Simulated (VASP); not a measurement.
# TiRu3 (P1) in VASP: single point with PBE

Aim: the single point of TiRu3 with PBE.

All numbers are computed with VASP 6.6.1; they aren't measurements. Logs are shortened: lines on timing, memory, paths and dates and some standing lists are left out, and cuts for length are marked.

### Step 1. The cell of the first run

The typed cell holds 4 atoms: a = 3.894 Å, b = 3.893 Å, c = 3.982 Å, α = 88.66°, β = 89.76°, γ = 93.41°.

### Step 2. Single point, PBE (atoms moved at random and the cell strained at random)

INCAR

```
PREC = Accurate
ENCUT = 520
EDIFF = 1E-6
ISMEAR = 0
SIGMA = 0.1
LREAL = False
LASPH = True
NELM = 100
ALGO = Normal
ISIF = 2
LWAVE = False
LCHARG = False
GGA = PE
NBANDS = 35
```

KPOINTS

```
regular mesh
0
Gamma
  10 10 10
```

POSCAR

```
TiRu3
1.0
    3.8925062515     -0.1157875200      0.0090314266
   -0.1157875200      3.8911168013      0.0460448371
    0.0090314266      0.0460448371      3.9821643878
Ti Ru
1 3
Direct
   -0.0050860404      0.0013187950     -0.0060213743
    0.5086771010      0.5011633378     -0.0044486660
    0.4985879307     -0.0031790991      0.5030884157
   -0.0021789913      0.5006995573      0.5073842155
```

Potentials or basis: VASP PAW PBE potentials, release 64 (Ti_sv, Ru_pv).

The run is started by

```console
cat potpaw_PBE.64/Ti_sv/POTCAR potpaw_PBE.64/Ru_pv/POTCAR > POTCAR
mpirun -np 1 vasp_std > vasp.out
```

OUTCAR:

```text
PREC = Accurate
   ENCUT = 520
   EDIFF = 1E-6
   ISMEAR = 0
   LREAL = False
   LASPH = True
   NELM = 100
   ISIF = 2
   GGA = PE

 ion  position               nearest neighbor table
   1  0.995  0.001  0.994-   2 2.63   2 2.71   4 2.71   3 2.75   3 2.76   4 2.78   4 2.79   3 2.79
                             2 2.79   3 2.83   4 2.85   2 2.87
   2  0.509  0.501  0.996-   1 2.63   1 2.71   4 2.72   3 2.72   3 2.78   4 2.79   1 2.79   4 2.80
                             3 2.81   3 2.83   4 2.84   1 2.87
   3  0.499  0.997  0.503-   4 2.66   4 2.68   2 2.72   1 2.75   1 2.76   2 2.78   1 2.79   2 2.81
                             4 2.82   1 2.83   2 2.83   4 2.85
   4  0.998  0.501  0.507-   3 2.66   3 2.68   1 2.71   2 2.72   1 2.78   2 2.79   1 2.79   2 2.80
                             3 2.82   2 2.84   3 2.85   1 2.85

  LATTYP: Found a triclinic cell.
 ALAT       =     5.3403884647
 B/A-ratio  =     0.7292050929
 C/A-ratio  =     0.7457211866
 COS(alpha) =     0.0042420465
 COS(beta)  =     0.0200898399
 COS(gamma) =     0.6858891553

  Lattice vectors:

 A1 = (  -3.7767187315,  -3.7753292813,  -0.0550762637)
 A2 = (  -3.8925062515,   0.1157875200,  -0.0090314266)
 A3 = (  -0.0090314266,  -0.0460448371,  -3.9821643878)

Analysis of symmetry for initial positions (statically):
=====================================================================
 Subroutine PRICEL returns:
 Original cell was already a primitive cell.

 Routine SETGRP: Setting up the symmetry group for a
 triclinic supercell.

 Subroutine GETGRP returns: Found  1 space group operations
 (whereof  1 operations were pure point group operations)
 out of a pool of  2 trial point group operations.

The static configuration has the point symmetry C_1 .

Analysis of symmetry for dynamics (positions and initial velocities):
=====================================================================
 Subroutine PRICEL returns:
 Original cell was already a primitive cell.

 Routine SETGRP: Setting up the symmetry group for a
 triclinic supercell.

 Subroutine GETGRP returns: Found  1 space group operations
 (whereof  1 operations were pure point group operations)
 out of a pool of  2 trial point group operations.

The dynamic configuration has the point symmetry C_1 .

 Subroutine INISYM returns: Found  1 space group operations
 (whereof  1 operations are pure point group operations),
 and found     1 'primitive' translations

----------------------------------------------------------------------------------------

                                     Primitive cell

  volume of cell :      60.2526

  direct lattice vectors                    reciprocal lattice vectors
     3.892506251 -0.115787520  0.009031427     0.257133289  0.007659435 -0.000671735
    -0.115787520  3.891116801  0.046044837     0.007659435  0.257258953 -0.002991997
     0.009031427  0.046044837  3.982164388    -0.000671735 -0.002991997  0.251155838

  length of vectors
     3.894238467  3.893111460  3.982440823     0.257248219  0.257390341  0.251174557

  position of ions in fractional coordinates (direct lattice)
     0.994913960  0.001318795  0.993978626
     0.508677101  0.501163338  0.995551334
     0.498587931  0.996820901  0.503088416
     0.997821009  0.500699557  0.507384215

  ion indices of the primitive-cell ions
   primitive index   ion index
                 1           1
                 2           2
                 3           3
                 4           4

----------------------------------------------------------------------------------------

 KPOINTS: regular mesh

Automatic generation of k-mesh.
 Grid dimensions read from file:
 generate k-points for:   10   10   10

 Generating k-lattice:

  Cartesian coordinates                     Fractional coordinates (reciprocal lattice)
     0.025713329  0.000765943 -0.000067173     0.100000000  0.000000000  0.000000000
     0.000765943  0.025725895 -0.000299200     0.000000000  0.100000000  0.000000000
    -0.000067173 -0.000299200  0.025115584    -0.000000000  0.000000000  0.100000000

  Length of vectors
     0.025724822  0.025739034  0.025117456

  Shift w.r.t. Gamma in fractional coordinates (k-lattice)
     0.000000000  0.000000000  0.000000000

 Subroutine IBZKPT returns following result:
 ===========================================

 Found    504 irreducible k-points:

 Following reciprocal coordinates:
            Coordinates               Weight
  0.000000  0.000000  0.000000      1.000000
  0.100000 -0.000000 -0.000000      2.000000
  0.200000 -0.000000 -0.000000      2.000000
  0.300000 -0.000000 -0.000000      2.000000
  0.400000 -0.000000  0.000000      2.000000
  0.500000 -0.000000  0.000000      1.000000
[... 16 lines left out ...]
 -0.400000  0.200000  0.000000      2.000000
 -0.300000  0.200000  0.000000      2.000000
 [... further k-points ...]
   k-points           NKPTS =    504   k-points in BZ     NKDIM =    504   number of bands    NBANDS=     35
   number of dos      NEDOS =    301   number of ions     NIONS =      4
   total plane-waves  NPLWV =  27000
   dimension x,y,z NGX =    30 NGY =   30 NGZ =   30
   dimension x,y,z NGXF=    60 NGYF=   60 NGZF=   60
   ions per type =               1   3
   NGX,Y,Z   is equivalent  to a cutoff of  12.81, 12.81, 12.52 a.u.
   NGXF,Y,Z  is equivalent  to a cutoff of  25.61, 25.62, 25.05 a.u.
 SYSTEM =  unknown system
   PREC   = accura    normal or accurate (medium, high low for compatibility)
   ISTART =      0    job   : 0-new  1-cont  2-samecut
   ICHARG =      2    charge: 1-file 2-atom 10-const
   ISPIN  =      1    spin polarized calculation?
   LNONCOLLINEAR =      F non collinear calculations
   LSORBIT =      F    spin-orbit coupling
   LASPH  =      T    aspherical Exc in radial PAW
   ENCUT  =  520.0 eV  38.22 Ry    6.18 a.u.   7.24  7.24  7.40*2*pi/ulx,y,z
   NELM   =    100;   NELMIN=  2; NELMDL= -5     # of ELM steps
   EDIFF  = 0.1E-05   stopping-criterion for ELM
   LREAL  =      F    real-space projection
   EDIFFG = 0.1E-04   stopping-criterion for IOM
   NSW    =      0    number of steps for IOM
   IBRION =     -1    ionic relax: 0-MD 1-quasi-New 2-CG
   NFREE  =      0    steps in history (QN), initial steepest desc. (CG)
   ISIF   =      2    stress and relaxation
   ISYM   =      2    0-nonsym 1-usesym 2-fastsym
   POTIM  = 0.5000    time-step for ionic-motion
   TEBEG  =    0.0;   TEEND  =   0.0 temperature during run
   PSTRESS=    0.0 pullay stress
   NELECT =      54.0000    total number of electrons
   NUPDOWN=      -1.0000    fix difference up-down
   EMIN   =  10.00;   EMAX   =-10.00  energy-range for DOS
   EFERMI =   0.00;   METHOD = LEGACY
   ISMEAR =     0;   SIGMA  =   0.10  broadening in eV -4-tet -1-fermi 0-gaus
   EFERMI_NEDOS =   21; number of points for ismear=-14 and -15
   IALGO  =     38    algorithm
   IMIX   =      4    mixing-type and parameters
     AMIX     =   0.40;   BMIX     =  1.00
     AMIX_MAG =   1.60;   BMIX_MAG =  1.00
  volume/ion in A,a.u.               =      15.06       101.65
  Fermi-wavevector in a.u.,A,eV,Ry     =   1.578389  2.982724 33.896376  2.491313
  Thomas-Fermi vector in A             =   2.678928
   LORBIT       =      0    0 simple, 1 ext, 2 COOP (PROOUT), +10 PAW based schemes
   GGA     = PE    functional components
   LHFCALC =     F    Hartree Fock is set to
   AEXX    =    0.0000 exact exchange contribution
   IVDW    =     0    specifies the selected vdW correction
   LEPSILON=     F    determine dielectric tensor
   LRPA    =     F    only Hartree local field effects (RPA)
 non-spin polarized calculation
 Gauss-broadening in eV      SIGMA  =   0.10
  energy-cutoff  :      520.00
  volume of cell :       60.25
 maximum number of plane-waves:      1642
 NGX is ok and might be reduce to    30
   NGX = 15   NGY = 15   NGZ = 15

 number of electron      54.0000004 magnetization

 Free energy of the ion-electron system (eV)
  ---------------------------------------------------
  ext. energy  EPLUGINS =         0.00000000
  ---------------------------------------------------
  free energy    TOTEN  =       -36.06963678 eV

  energy without entropy =      -36.04196356  energy(sigma->0) =      -36.05580017

 E-fermi :  10.5471     XC(G=0): -13.1403

 val. band max:       10.5465207257   @ k =  -0.2000   0.4000  -0.0000
 cond. band min:      10.5471565183   @ k =  -0.4000   0.2000   0.0000
 fundamental gap:      0.0006357926
 Fermi energy:        10.5471439633

 k-point     1 :       0.0000    0.0000    0.0000
  band No.  band energies     occupation
      1     -46.2554      2.00000
      2     -32.1959      2.00000
      3     -32.1022      2.00000
      4     -32.0586      2.00000
      5     -31.7777      2.00000
      6     -31.7422      2.00000
[... 27 lines left out ...]
     34      14.0148      0.00000
     35      14.1962      0.00000

 k-point     2 :       0.1000   -0.0000   -0.0000
  band No.  band energies     occupation
      1     -46.2554      2.00000
      2     -32.1831      2.00000
      3     -32.0949      2.00000
      4     -32.0512      2.00000
      5     -31.7794      2.00000
      6     -31.7446      2.00000
[... 27 lines left out ...]
     34      13.9351      0.00000
     35      14.0141      0.00000

 k-point     3 :       0.2000   -0.0000   -0.0000
  band No.  band energies     occupation
      1     -46.2555      2.00000
      2     -32.1467      2.00000
      3     -32.0738      2.00000
      4     -32.0296      2.00000
      5     -31.7847      2.00000
      6     -31.7530      2.00000
[... 27 lines left out ...]
     34      13.3481      0.00000
     35      13.9996      0.00000
[... 723 lines left out ...]
 k-point    23 :      -0.4000    0.2000    0.0000
  band No.  band energies     occupation
      1     -46.2554      2.00000
      2     -32.1433      2.00000
      3     -31.9847      2.00000
      4     -31.9263      2.00000
      5     -31.8678      2.00000
      6     -31.7879      2.00000
[... 27 lines left out ...]
     34      13.4266      0.00000
     35      13.6573      0.00000

 k-point    24 :      -0.3000    0.2000    0.0000
  band No.  band energies     occupation
      1     -46.2553      2.00000
      2     -32.1784      2.00000
      3     -32.0141      2.00000
      4     -31.9246      2.00000
      5     -31.8798      2.00000
      6     -31.7681      2.00000
[... 27 lines left out ...]
     34      13.4505      0.00000
     35      14.4679      0.00000

 [... further k-points ...]

------------------------ aborting loop because EDIFF is reached ----------------------------------------

  FORCE on cell =-STRESS in cart. coord.  units (eV):
  Direction    XX          YY          ZZ          XY          YZ          ZX
  --------------------------------------------------------------------------------------
  -------------------------------------------------------------------------------------
  Total       -3.7663978     -3.7288136     -4.8155646      2.4629466     -0.9348005     -0.2024204
  in kB     -100.1523284    -99.1529266   -128.0507345     65.4922424    -24.8572922     -5.3825621
  external PRESSURE =    -109.1186632 kB  Pullay stress =       0.0000000 kB

 VOLUME and BASIS-vectors are now :
 -----------------------------------------------------------------------------
  energy-cutoff  :      520.00
  volume of cell :       60.25
      direct lattice vectors                 reciprocal lattice vectors
     3.892506251 -0.115787520  0.009031427     0.257133289  0.007659435 -0.000671735
    -0.115787520  3.891116801  0.046044837     0.007659435  0.257258953 -0.002991997
     0.009031427  0.046044837  3.982164388    -0.000671735 -0.002991997  0.251155838

 POSITION                                       TOTAL-FORCE (eV/Angst)
 -----------------------------------------------------------------------------------
      3.88153     -0.06430      3.96723         0.161103      0.062759      0.234781
      1.93099      1.93703      3.99212        -0.245909     -0.155184      0.229577
      1.82988      3.84418      2.05378        -0.032926      0.076287     -0.191820
      3.83063      1.85611      2.05255         0.117731      0.016138     -0.272537
 -----------------------------------------------------------------------------------
    total drift:                               -0.000184     -0.000190      0.000127

  FREE ENERGIE OF THE ION-ELECTRON SYSTEM (eV)
  ---------------------------------------------------
  free  energy   TOTEN  =       -36.0696367785 eV

  energy  without entropy=      -36.0419635575  energy(sigma->0) =      -36.05580017
```

Wall time 11 min (1 thread of AMD EPYC 9R45 (Zen 5), shared host); peak memory 0.83 GiB.

What came out:

```
Free energy            : -36.0696 eV
Pressure               : -10.9 GPa
Largest force          : 0.370 eV/Å
Band gap on the k mesh : zero (bands 27 and 28 overlap by 2.79 eV)
```

Forces on the atoms (eV/Å):
```
Ti   0.161  0.063  0.235
Ru  -0.246 -0.155  0.230
Ru  -0.033  0.076 -0.192
Ru   0.118  0.016 -0.273
```

Caveat: the cell differs from its parent crystal (atoms moved at random and the cell strained at random); the cell stands under tension.
